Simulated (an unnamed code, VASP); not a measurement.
**Br (solid Br2 (Cmce)): VASP beside the unnamed code**

One calculation is typed for both programs; each brings its own data sets. How far apart do they land? The cell is taken from a series of runs on this material, whose earlier steps may have relaxed, scaled, displaced or heated it; both programs get it as it stands.

Main program and level: unnamed code; plane waves, with VASP 6.6.1 beside it; PBE0.

## Step 1: Set-up

It takes space group Cmce (No. 64, orthorhombic). The conventional cell has a = 7.186 Å, b = 4.025 Å, c = 8.528 Å, α = 90.00°, β = 90.00°, γ = 90.00°. Br has 1 Br at 2.40 Å nearest.

As a file:

```cif
data_structure
_symmetry_space_group_name_H-M 'Cmce'
_symmetry_Int_Tables_number 64
_cell_length_a 7.1861
_cell_length_b 4.0252
_cell_length_c 8.5279
_cell_angle_alpha 90.000
_cell_angle_beta 90.000
_cell_angle_gamma 90.000
_cell_volume 246.67
loop_
_atom_site_label
_atom_site_type_symbol
_atom_site_symmetry_multiplicity
_atom_site_Wyckoff_symbol
_atom_site_fract_x
_atom_site_fract_y
_atom_site_fract_z
_atom_site_occupancy
Br1 Br 8 f 0.50000 0.15438 0.62005 1
```

## Step 2: VASP: single point, PBE0

A single point takes one fixed geometry, so differences don't come from the geometry; what else differs is listed under the comparison.

Lines of VASP's logs that name or quote its potential files are left out.

The run reads the wave functions of an earlier VASP run, which isn't shown here.

INCAR reads:

```
SYSTEM = Br
PREC = Accurate
ENCUT = 400
EDIFF = 1E-06
NELM = 100
ISMEAR = -1
SIGMA = 0.01
LREAL = .FALSE.
ALGO = Normal
LHFCALC = .TRUE.
AEXX = 0.25
GGA = PE
LASPH = .TRUE.
NBANDS = 20
PRECFOCK = Fast
LORBIT = 11
LWAVE = .FALSE.
LCHARG = .FALSE.
KPAR = 8
ISIF = 2
```

POSCAR reads:

```
Br
1.0
    3.5930519771     -2.0126194534      0.0000000000
    3.5930519771      2.0126194534      0.0000000000
    0.0000000000      0.0000000000      8.5278582112
Br
4
Direct
    0.8456151291      0.1543848709      0.1200458156
    0.6543848709      0.3456151291      0.6200458156
    0.1543848709      0.8456151291      0.8799541844
    0.3456151291      0.6543848709      0.3799541844
```

KPOINTS reads:

```
Automatic mesh
0
Gamma
5 5 3
0 0 0
```

The projector-augmented-wave data sets are Br (PBE family, release 64).

Launch:

```
mpirun -np 8 vasp_std
```

Numbers of over 12 decimals in the logs are rounded to 6 here.

The program printed:

```text
[banner, memory and clock lines left out]
running    8 mpi-ranks, on    1 nodes
 distrk:  each k-point on    1 cores,    8 groups
 distr:  one band on    1 cores,    1 groups

 POSCAR found type information on POSCAR Br
 POSCAR found :  1 types and       4 ions
|                                                                             |
|           W    W    AA    RRRRR   N    N  II  N    N   GGGG   !!!           |
|           W    W   A  A   R    R  NN   N  II  NN   N  G    G  !!!           |
|           W    W  A    A  R    R  N N  N  II  N N  N  G       !!!           |
|           W WW W  AAAAAA  RRRRR   N  N N  II  N  N N  G  GGG   !            |
|           WW  WW  A    A  R   R   N   NN  II  N   NN  G    G                |
|           W    W  A    A  R    R  N    N  II  N    N   GGGG   !!!           |
|                                                                             |
|     For optimal performance we recommend to set                             |
|       NCORE = 2 up to number-of-cores-per-socket                            |
|     NCORE specifies how many cores store one orbital (NPAR=cpu/NCORE).      |
|     This setting can greatly improve the performance of VASP for DFT.       |
|     The default, NCORE=1 might be grossly inefficient on modern             |
|     multi-core architectures or massively parallel machines. Do your        |
|     Unfortunately you need to use the default for GW and RPA                |
|     calculations (for HF NCORE is supported but not extensively tested      |
|     yet).                                                                   |
|                                                                             |

 LDA part: xc-table for (Slater+PW92), standard interpolation
 found WAVECAR, reading the header
 POSCAR, INCAR and KPOINTS ok, starting setup
 FFT: planning ... GRIDC
 FFT: planning ... GRID_SOFT
 FFT: planning ... GRID
 reading WAVECAR
 the WAVECAR file was read successfully
 initial charge from wavefunction
 entering main loop
       N       E                     dE             d eps       ncg     rms          rms(c)
DAV:   1    -0.101419988611E+02   -0.10142E+02   -0.91924E-01   720   0.419E+00    0.111E+00
DAV:   2    -0.101703244703E+02   -0.28326E-01   -0.79307E-02   756   0.113E+00    0.104E+00
DAV:   3    -0.101691095401E+02    0.12149E-02   -0.49849E-03   820   0.325E-01    0.608E-01
DAV:   4    -0.101679790721E+02    0.11305E-02   -0.88832E-04   808   0.185E-01    0.345E-01
DAV:   5    -0.101676291591E+02    0.34991E-03   -0.34726E-04   804   0.113E-01    0.190E-01
DAV:   6    -0.101675422420E+02    0.86917E-04   -0.12015E-04   864   0.618E-02    0.105E-01
DAV:   7    -0.101675228759E+02    0.19366E-04   -0.35577E-05   832   0.324E-02    0.578E-02
DAV:   8    -0.101675190468E+02    0.38291E-05   -0.95455E-06   784   0.168E-02    0.322E-02
DAV:   9    -0.101675185314E+02    0.51546E-06   -0.23355E-06   440   0.878E-03
   1 F= -.10167519E+02 E0= -.10167519E+02  d E =-.931245E-12
```

From OUTCAR (step 2):

```text
ion  position               nearest neighbor table
   1  0.846  0.154  0.120-   3 2.40
   2  0.654  0.346  0.620-   4 2.40
   3  0.154  0.846  0.880-   1 2.40
   4  0.346  0.654  0.380-   2 2.40

  LATTYP: Found a base centered orthorhombic cell.
 ALAT       =     4.0252389068
 B/A-ratio  =     1.7852614765
 C/A-ratio  =     2.1185967861

 Subroutine GETGRP returns: Found  8 space group operations
 (whereof  4 operations were pure point group operations)

The static configuration has the point symmetry C_2h.
 The point group associated with its full space group is D_2h.

 Found     18 irreducible k-points:

   k-points           NKPTS =     18   k-points in BZ     NKDIM =     75   number of bands    NBANDS=     20

   dimension x,y,z NGX =    28 NGY =   28 NGZ =   56
   dimension x,y,z NGXF=    56 NGYF=   56 NGZF=  112

   ENCUT  =  400.0 eV  29.40 Ry    5.42 a.u.   6.72  6.72 13.91*2*pi/ulx,y,z

   NELECT =      28.0000    total number of electrons

 k-points in reciprocal lattice and weights: Automatic mesh
   0.00000000  0.00000000  0.00000000       0.013
   0.20000000  0.00000000  0.00000000       0.053
   0.40000000  0.00000000  0.00000000       0.053
   0.20000000  0.20000000  0.00000000       0.027
   0.40000000  0.20000000  0.00000000       0.053
  -0.40000000  0.20000000  0.00000000       0.053
  -0.20000000  0.20000000  0.00000000       0.027
   0.40000000  0.40000000  0.00000000       0.027
  -0.40000000  0.40000000  0.00000000       0.027
[...]
0.40000000  0.40000000  0.33333333       0.053
  -0.40000000  0.40000000  0.33333333       0.053

  exchange ACFDT corr.  =         0.00000000  see jH, gK, PRB 81, 115126

 average (electrostatic) potential at core
       1 -61.1374       2 -61.1374       3 -61.1374       4 -61.1374

 E-fermi :  -0.4132

 k-point     1 :       0.0000    0.0000    0.0000
  band No.  band energies     occupation
    ...
     10      -2.4314      2.00000
     11      -2.1885      2.00000
     12      -1.4623      2.00000
     13      -1.3127      2.00000
     14      -0.7533      2.00000
     15       2.4355      0.00000
     16       3.6087      0.00000
     17       6.9310      0.00000
     18       7.9095      0.00000
     19       7.9110      0.00000
    ...

 k-point     2 :       0.2000    0.0000    0.0000
  band No.  band energies     occupation
    ...
     10      -2.6728      2.00000
     11      -1.6035      2.00000
     12      -1.4391      2.00000
     13      -1.0621      2.00000
     14      -0.9152      2.00000
     15       2.5252      0.00000
     16       3.3817      0.00000
     17       7.8220      0.00000
     18       8.6237      0.00000
     19       9.0324      0.00000
    ...

 k-point     3 :       0.4000    0.0000    0.0000
  band No.  band energies     occupation
    ...
     10      -2.9635      2.00000
     11      -2.0579      2.00000
     12      -2.0343      2.00000
     13      -1.5764      2.00000
     14      -1.4862      2.00000
     15       3.4548      0.00000
     16       3.6488      0.00000
     17       8.0117      0.00000
     18       8.0651      0.00000
     19       9.8498      0.00000
    ...

  Total        0.6320461      1.1025053     -0.2303955      0.0000000     -0.0000000      0.0000000
  in kB        8.2103978     14.3217513     -2.9928809      0.0000000     -0.0000000      0.0000000
  external PRESSURE =       6.5130894 kB  Pullay stress =       0.0000000 kB

  energy-cutoff  :      400.00
  volume of cell :      123.34
      direct lattice vectors                 reciprocal lattice vectors
     3.593051977 -2.012619453  0.000000000     0.139157464 -0.248432459  0.000000000
     3.593051977  2.012619453  0.000000000     0.139157464  0.248432459  0.000000000
     0.000000000  0.000000000  8.527858211     0.000000000  0.000000000  0.117262738

 POSITION                                       TOTAL-FORCE (eV/Angst)
 -----------------------------------------------------------------------------------
      3.59305     -1.39118      1.02373         0.000000     -0.388525     -0.719395
      3.59305     -0.62144      5.28766         0.000000      0.388525     -0.719395
      3.59305      1.39118      7.50412         0.000000      0.388525      0.719395
      3.59305      0.62144      3.24020         0.000000     -0.388525      0.719395
 -----------------------------------------------------------------------------------
    total drift:                                0.000000     -0.000000     -0.000000

  FREE ENERGIE OF THE ION-ELECTRON SYSTEM (eV)
  ---------------------------------------------------
  free  energy   TOTEN  =       -10.1675185314 eV

  energy  without entropy=      -10.1675185314  energy(sigma->0) =      -10.16751853

 total charge
# of ion       s       p       d       tot
------------------------------------------
    1        1.638   3.092   0.036   4.766
    2        1.638   3.092   0.036   4.766
    3        1.638   3.092   0.036   4.766
    4        1.638   3.092   0.036   4.766
--------------------------------------------------
tot          6.551  12.368   0.145  19.064

[... 3 further parts left out ...]
```

The run ends at a pressure of 0.65 GPa, with forces up to 0.82 eV/Å.

(Continued in part 2 of 2.)

[Lines on the potential files, build, host, timing and source positions are cut from VASP's logs without a mark.]

[Logs are printed without paths, hosts, clocks, repeated set-up lines and the standing remarks that a program may print on its own settings, such as how far it seeks lower states.]

[Hosts, paths, dates, database ids (printed as entryN), source tags and the programs' standing remarks are cut or masked in the printed files.]

[VASP runs that did not converge can be left out without a line of their own.]
